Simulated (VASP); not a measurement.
# YSb (I4/mmm) in VASP: notebook, part 2 of 2

VASP 6.6.1. The steps go on from the part before.

## Step 3: Single point, r2SCAN (strain +0.050 along x and y, +0.000 along z)

Contents of POSCAR:

```
YSb
1.0
    0.0000000000      3.2497500000      3.0950000000
    3.2497500000      0.0000000000      3.0950000000
    3.2497500000      3.2497500000      0.0000000000
Y Sb
1 1
Direct
    0.5000000000      0.5000000000      0.5000000000
    0.0000000000      0.0000000000      0.0000000000
```

Contents of INCAR.step1:

```
PREC = Accurate ; ENCUT = 520
ISMEAR = 0 ; SIGMA = 0.15
LREAL = F ; LASPH = T
NELM = 80 ; NBANDS = 15
GGA = PE ; ALGO = Normal
EDIFF = 1E-4 ; LWAVE = T
LCHARG = F
```

Contents of INCAR.step2:

```
PREC = Accurate ; ENCUT = 520
EDIFF = 1E-6 ; ISMEAR = 0
SIGMA = 0.15 ; LREAL = F
LASPH = T ; NELM = 80
ALGO = Normal ; ISIF = 2
LWAVE = F ; LCHARG = T
METAGGA = R2SCAN ; LMIXTAU = T
LELF = T ; LVHAR = T
NBANDS = 15 ; ISTART = 1
```

Contents of KPOINTS:

```
Automatic mesh
0
Gamma
  14 14 14
```

Potentials or basis: VASP PAW PBE potentials, release 64 (Y_sv, Sb).

Launch:

```sh
$ cat potpaw_PBE.64/Y_sv/POTCAR potpaw_PBE.64/Sb/POTCAR > POTCAR
$ cp INCAR.step1 INCAR
$ mpirun -np 1 vasp_std > vasp.out
$ cp INCAR.step2 INCAR
$ mpirun -np 1 vasp_std > vasp.out
```

OUTCAR:

```text
PREC = Accurate
   ENCUT = 520
   EDIFF = 1E-6
   ISMEAR = 0
   LREAL = F
   LASPH = T
   NELM = 80
   ISIF = 2
   METAGGA = R2SCAN
   ISTART = 1

 ion  position               nearest neighbor table
   1  0.500  0.500  0.500-   2 3.10   2 3.10   2 3.25   2 3.25   2 3.25   2 3.25
   2  0.000  0.000  0.000-   1 3.10   1 3.10   1 3.25   1 3.25   1 3.25   1 3.25

  LATTYP: Found a body centered tetragonal cell.
 ALAT       =     4.5958405243
 C/A-ratio  =     1.3468700594

  Lattice vectors:

 A1 = (   0.0000000000,  -3.2497500000,  -3.0950000000)
 A2 = (   0.0000000000,   3.2497500000,  -3.0950000000)
 A3 = (   3.2497500000,   0.0000000000,   3.0950000000)

Analysis of symmetry for initial positions (statically):
=====================================================================
 Subroutine PRICEL returns:
 Original cell was already a primitive cell.

 Routine SETGRP: Setting up the symmetry group for a
 body centered tetragonal supercell.

 Subroutine GETGRP returns: Found 16 space group operations
 (whereof 16 operations were pure point group operations)
 out of a pool of 16 trial point group operations.

The static configuration has the point symmetry D_4h.

Analysis of symmetry for dynamics (positions and initial velocities):
=====================================================================
 Subroutine PRICEL returns:
 Original cell was already a primitive cell.

 Routine SETGRP: Setting up the symmetry group for a
 body centered tetragonal supercell.

 Subroutine GETGRP returns: Found 16 space group operations
 (whereof 16 operations were pure point group operations)
 out of a pool of 16 trial point group operations.

The dynamic configuration has the point symmetry D_4h.

 Subroutine INISYM returns: Found 16 space group operations
 (whereof 16 operations are pure point group operations),
 and found     1 'primitive' translations

----------------------------------------------------------------------------------------

[... 116 lines left out ...]
   LORBIT       =      0    0 simple, 1 ext, 2 COOP (PROOUT), +10 PAW based schemes
   METAGGA = R2SCAN    functional components
   LHFCALC =     F    Hartree Fock is set to
   AEXX    =    0.0000 exact exchange contribution
   IVDW    =     0    specifies the selected vdW correction
   LEPSILON=     F    determine dielectric tensor
   LRPA    =     F    only Hartree local field effects (RPA)
 non-spin polarized calculation
 Gauss-broadening in eV      SIGMA  =   0.15
  energy-cutoff  :      520.00
  volume of cell :       65.37
 maximum number of plane-waves:      1786
 NGX is ok and might be reduce to    36
   NGX = 17   NGY = 17   NGZ = 17

 number of electron      16.0000000 magnetization

 Free energy of the ion-electron system (eV)
  ---------------------------------------------------
  ext. energy  EPLUGINS =         0.00000000
  ---------------------------------------------------
  free energy    TOTEN  =       -48.67841034 eV

  energy without entropy =      -48.67629939  energy(sigma->0) =      -48.67735487

 E-fermi :   4.5270     XC(G=0):  -9.7041

 val. band max:        4.5155833966   @ k =   0.3571   0.0000   0.3571
 cond. band min:       4.5534478127   @ k =   0.3571   0.3571   0.0000
 fundamental gap:      0.0378644162
 Fermi energy:         4.5270209771

 k-point     1 :       0.0000    0.0000    0.0000
  band No.  band energies     occupation
      1     -40.4682      2.00000
      2     -19.7405      2.00000
      3     -19.7405      2.00000
      4     -19.7101      2.00000
      5      -5.5313      2.00000
      6       4.8554      0.00196
      7       4.8554      0.00196
      8       4.8968      0.00049
      9       5.6044      0.00000
     10       5.6044      0.00000
     11       5.9042      0.00000
     12       5.9883      0.00000
     13       6.0925      0.00000
     14       8.3290      0.00000
[... 401 lines left out ...]
      2     -19.7619      2.00000
      3     -19.7494      2.00000
      4     -19.7257      2.00000
      5      -4.8842      2.00000
      6       1.8592      2.00000
      7       3.2038      2.00000
      8       3.4159      2.00000
      9       5.6090      0.00000
     10       6.5635      0.00000
     11       7.0476      0.00000
     12       7.8471      0.00000
     13       8.2886      0.00000
     14      11.0735      0.00000
     15      12.2969      0.00000

 [... further k-points ...]
[... 5 lines left out ...]
  --------------------------------------------------------------------------------------
  -------------------------------------------------------------------------------------
  Total       -2.4035693     -2.4035693     -0.5121402      0.0000000      0.0000000     -0.0000000
  in kB      -58.9083250    -58.9083250    -12.5518831      0.0000000      0.0000000     -0.0000000
  external PRESSURE =     -43.4561777 kB  Pullay stress =       0.0000000 kB

 VOLUME and BASIS-vectors are now :
 -----------------------------------------------------------------------------
  energy-cutoff  :      520.00
  volume of cell :       65.37
      direct lattice vectors                 reciprocal lattice vectors
     0.000000000  3.249750000  3.095000000    -0.153857989  0.153857989  0.161550889
     3.249750000  0.000000000  3.095000000     0.153857989 -0.153857989  0.161550889
     3.249750000  3.249750000  0.000000000     0.153857989  0.153857989 -0.161550889

 POSITION                                       TOTAL-FORCE (eV/Angst)
 -----------------------------------------------------------------------------------
      3.24975      3.24975      3.09500        -0.000000      0.000000     -0.000000
      0.00000      0.00000      0.00000         0.000000     -0.000000      0.000000
 -----------------------------------------------------------------------------------
    total drift:                                0.000000      0.000000      0.000000

  FREE ENERGIE OF THE ION-ELECTRON SYSTEM (eV)
  ---------------------------------------------------
  free  energy   TOTEN  =       -48.6784103380 eV

  energy  without entropy=      -48.6762993943  energy(sigma->0) =      -48.67735487
```

Run time: 25 min. Hardware: 1 thread of Intel Xeon 8259CL, shared host; peak memory 0.45 GiB.

Results:

- Free energy: -48.6784 eV
- Pressure: -4.3 GPa
- Band gap on the k mesh: zero (bands 8 and 9 overlap by 0.57 eV)

Stress tensor (GPa, compression positive):
```
-5.89  0.00  0.00
 0.00 -5.89  0.00
 0.00  0.00 -1.26
```

Levels at points of the mesh, in eV from the Fermi level:
```csv
k point,band 5,band 6,band 7,band 8,band 9,band 10,band 11,band 12
"(0.00, 0.00, 0.00)",-10.06,0.33,0.33,0.37,1.08,1.08,1.38,1.46
"(0.50, 0.00, 0.00)",-8.80,-4.18,-1.93,-1.91,2.75,2.87,3.06,3.38
"(0.50, 0.50, 0.00)",-8.94,-2.94,-1.23,-1.23,-0.20,2.35,2.66,3.38
"(0.50, 0.00, 0.50)",-9.03,-3.14,-1.04,-0.92,-0.20,2.20,2.77,3.29
```

Caveat: the cell differs from its parent crystal (strain +0.050 along x and y, +0.000 along z); the cell stands under tension; the PAW data sets were made with another functional, which shifts forces and pressure a little; spin-orbit coupling is left out, which moves the levels of the heavy elements.

The gap in the log of VASP goes by the Fermi energy; the results here count the filled bands.